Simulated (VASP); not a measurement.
# Al2Cu6Cl in VASP: notebook, part 2 of 2

VASP 6.6.1.

**3. Single point, PBE+D3(BJ)**

INCAR reads:

```
SYSTEM = Al2Cu6Cl
PREC = Accurate
ENCUT = 520
EDIFF = 1E-6
ISMEAR = 0
SIGMA = 0.1
LREAL = .False.
LASPH = .True.
NELM = 120
ALGO = Normal
ISIF = 2
LWAVE = .False.
LCHARG = .False.
LDIPOL = .True.
IDIPOL = 3
DIPOL = 0.5 0.5 0.322
GGA = PE
IVDW = 12
NBANDS = 50
GGA_COMPAT = .False.
NELMDL = -8
```

KPOINTS reads:

```
Automatic mesh
0
Gamma
  7 7 1
  0 0 0
```

POSCAR reads:

```
Al2Cu6Cl
1.0
    3.6239330639      0.0000000000      0.0000000000
    0.0000000000      3.6239330639      0.0000000000
    0.0000000000      0.0000000000     22.8658970309
Cu Al Cl
6 2 1
Direct
    0.5000000000      0.0000000000      0.1749330015
    0.0000000000      0.5000000000      0.1749330015
    0.5000000000      0.5000000000      0.2541761875
    0.5000000000      0.0000000000      0.3332094756
    0.0000000000      0.5000000000      0.3332094756
    0.5000000000      0.5000000000      0.4111126115
    0.0000000000      0.0000000000      0.2541761875
    0.0000000000      0.0000000000      0.4139744449
    0.1250000000      0.3750000000      0.5495475211
```

Potentials or basis: VASP PAW PBE potentials, release 64 (Cu, Al, Cl).

Run with:

```sh
$ cat potpaw_PBE.64/Cu/POTCAR potpaw_PBE.64/Al/POTCAR potpaw_PBE.64/Cl/POTCAR > POTCAR
$ mpirun -np 1 vasp_std > vasp.out
```

OUTCAR:

```text
SYSTEM = Al2Cu6Cl
   PREC = Accurate
   ENCUT = 520
   EDIFF = 1E-6
   ISMEAR = 0
   LREAL = .False.
   LASPH = .True.
   NELM = 120
   ISIF = 2
   GGA = PE
   IVDW = 12
   NELMDL = -8
 IVDW          = 12

 ion  position               nearest neighbor table
   1  0.500  0.000  0.175-   3 2.56   7 2.56   3 2.56   7 2.56   2 2.56   2 2.56   2 2.56   2 2.56

   2  0.000  0.500  0.175-   3 2.56   7 2.56   7 2.56   3 2.56   1 2.56   1 2.56   1 2.56   1 2.56

   3  0.500  0.500  0.254-   4 2.56   5 2.56   4 2.56   5 2.56   1 2.56   1 2.56   2 2.56   2 2.56
                             7 2.56   7 2.56   7 2.56   7 2.56
   4  0.500  0.000  0.333-   6 2.54   6 2.54   7 2.56   3 2.56   3 2.56   7 2.56   5 2.56   5 2.56
                             5 2.56   5 2.56   8 2.59   8 2.59
   5  0.000  0.500  0.333-   6 2.54   6 2.54   7 2.56   7 2.56   3 2.56   3 2.56   4 2.56   4 2.56
                             4 2.56   4 2.56   8 2.59   8 2.59
   6  0.500  0.500  0.411-   4 2.54   5 2.54   4 2.54   5 2.54   8 2.56   8 2.56   8 2.56   8 2.56

   7  0.000  0.000  0.254-   4 2.56   5 2.56   5 2.56   4 2.56   2 2.56   1 2.56   1 2.56   2 2.56
                             3 2.56   3 2.56   3 2.56   3 2.56
   8  0.000  0.000  0.414-   6 2.56   6 2.56   6 2.56   6 2.56   5 2.59   4 2.59   4 2.59   5 2.59

   9  0.125  0.375  0.550-

  LATTYP: Found a simple tetragonal cell.
 ALAT       =     3.6239330639
 C/A-ratio  =     6.3096907773

  Lattice vectors:

 A1 = (   3.6239330639,   0.0000000000,   0.0000000000)
 A2 = (   0.0000000000,   3.6239330639,   0.0000000000)
 A3 = (   0.0000000000,   0.0000000000,  22.8658970309)

Analysis of symmetry for initial positions (statically):
=====================================================================
 Subroutine PRICEL returns:
 Original cell was already a primitive cell.

 Routine SETGRP: Setting up the symmetry group for a
 simple tetragonal supercell.

 Subroutine GETGRP returns: Found  1 space group operations
 (whereof  1 operations were pure point group operations)
 out of a pool of 16 trial point group operations.
[... 162 lines left out ...]
  volume of cell :      300.30
 maximum number of plane-waves:      8133
   NGX = 13   NGY = 13   NGZ = 85

 dipolmoment           0.000000      0.000000     -0.060244 electrons x Angstroem

 number of electron      78.9999902 magnetization

 dipolmoment           0.000000      0.000000      0.250686 electrons x Angstroem

 Free energy of the ion-electron system (eV)
  ---------------------------------------------------
  ext. energy  EPLUGINS =         0.00000000
  ---------------------------------------------------
  free energy    TOTEN  =       -30.38345092 eV

  energy without entropy =      -30.34421344  energy(sigma->0) =      -30.36383218

 E-fermi :  -0.8012     XC(G=0):  -5.5993

 val. band max:       -0.8093274561   @ k =   0.0000   0.1429   0.0000
 cond. band min:      -0.7709404494   @ k =  -0.4286   0.2857   0.0000
 fundamental gap:      0.0383870067
 Fermi energy:        -0.8012481865

 k-point     1 :       0.0000    0.0000    0.0000
  band No.  band energies     occupation
      1     -13.7048      2.00000
      2     -10.8493      2.00000
      3      -9.1693      2.00000
      4      -6.7797      2.00000
      5      -5.9362      2.00000
      6      -5.5382      2.00000
[... 1261 lines left out ...]
     49       3.8432      0.00000
     50       4.5955      0.00000

 [... further k-points ...]

------------------------ aborting loop because EDIFF is reached ----------------------------------------

 vacuum level on the upper side and lower side of the slab       (xc-potential included)         1.574        -1.741

 Edisp (eV)   -3.26408

 E8    (eV) :    -1.4547

  FORCE on cell =-STRESS in cart. coord.  units (eV):
  Direction    XX          YY          ZZ          XY          YZ          ZX
  --------------------------------------------------------------------------------------
  -------------------------------------------------------------------------------------
  Total      -2.27786    -2.81391    -4.78228    -0.16158    -0.40887    -0.02574
  in kB     -12.15316   -15.01314   -25.51508    -0.86209    -2.18148    -0.13731
  external pressure =      -17.56 kB  Pullay stress =        0.00 kB

 VOLUME and BASIS-vectors are now :
 -----------------------------------------------------------------------------
  energy-cutoff  :      520.00
  volume of cell :      300.30
      direct lattice vectors                 reciprocal lattice vectors
     3.623933064  0.000000000  0.000000000     0.275943287  0.000000000  0.000000000
     0.000000000  3.623933064  0.000000000     0.000000000  0.275943287  0.000000000
     0.000000000  0.000000000 22.865897031     0.000000000  0.000000000  0.043733250

 POSITION                                       TOTAL-FORCE (eV/Angst)
 -----------------------------------------------------------------------------------
      1.81197      0.00000      4.00000        -0.001972      0.003385      0.137248
      0.00000      1.81197      4.00000         0.004159     -0.001276      0.147235
      1.81197      1.81197      5.81197         0.007598      0.010487     -0.054882
      1.81197      0.00000      7.61913        -0.035027      0.017664      0.138503
      0.00000      1.81197      7.61913         0.010462     -0.029053      0.087166
      1.81197      1.81197      9.40046        -0.040915     -0.002634      0.330914
      0.00000      0.00000      5.81197         0.000022     -0.000895     -0.340239
      0.00000      0.00000      9.46590         0.066623      0.126009      0.886751
      0.45299      1.35897     12.56590        -0.010950     -0.123686     -1.332696
 -----------------------------------------------------------------------------------
    total drift:                               -0.000048      0.000012     -0.001652

  FREE ENERGIE OF THE ION-ELECTRON SYSTEM (eV)
  ---------------------------------------------------
  free  energy   TOTEN  =       -33.6475260382 eV

  energy  without entropy=      -33.6082885627  energy(sigma->0) =      -33.62790730

 vacuum level on the upper side and lower side of the slab         7.139         3.718
```

Run time: 33 min. Hardware: 1 thread of Oxide Virtual Turin-like, shared host; peak memory 0.5 GiB.

What came out:

| Item | Value |
| --- | --- |
| Free energy | -33.6475 eV |
| Largest force | 1.338 eV/Å |
| Band gap on the k mesh | zero (an odd number of electrons rules out a gap without spin polarisation) |
| Dispersion energy per atom | -0.363 eV |

Forces on the atoms (eV/Å):
```
Cu  -0.002  0.003  0.137
Cu   0.004 -0.001  0.147
Cu   0.008  0.010 -0.055
Cu  -0.035  0.018  0.139
Cu   0.010 -0.029  0.087
Cu  -0.041 -0.003  0.331
Al   0.000 -0.001 -0.340
Al   0.067  0.126  0.887
Cl  -0.011 -0.124 -1.333
```

Levels at points of the mesh, in eV from the Fermi level:
| k point | band 35 | band 36 | band 37 | band 38 | band 39 | band 40 | band 41 | band 42 | band 43 | band 44 |
| --- | --- | --- | --- | --- | --- | --- | --- | --- | --- | --- |
| (0.00, 0.00, 0.00) | -1.36 | -0.50 | -0.06 | -0.03 | 0.67 | 0.78 | 0.80 | 2.88 | 2.89 | 4.36 |

The gap in the log of VASP goes by the Fermi energy; the results here count the filled bands.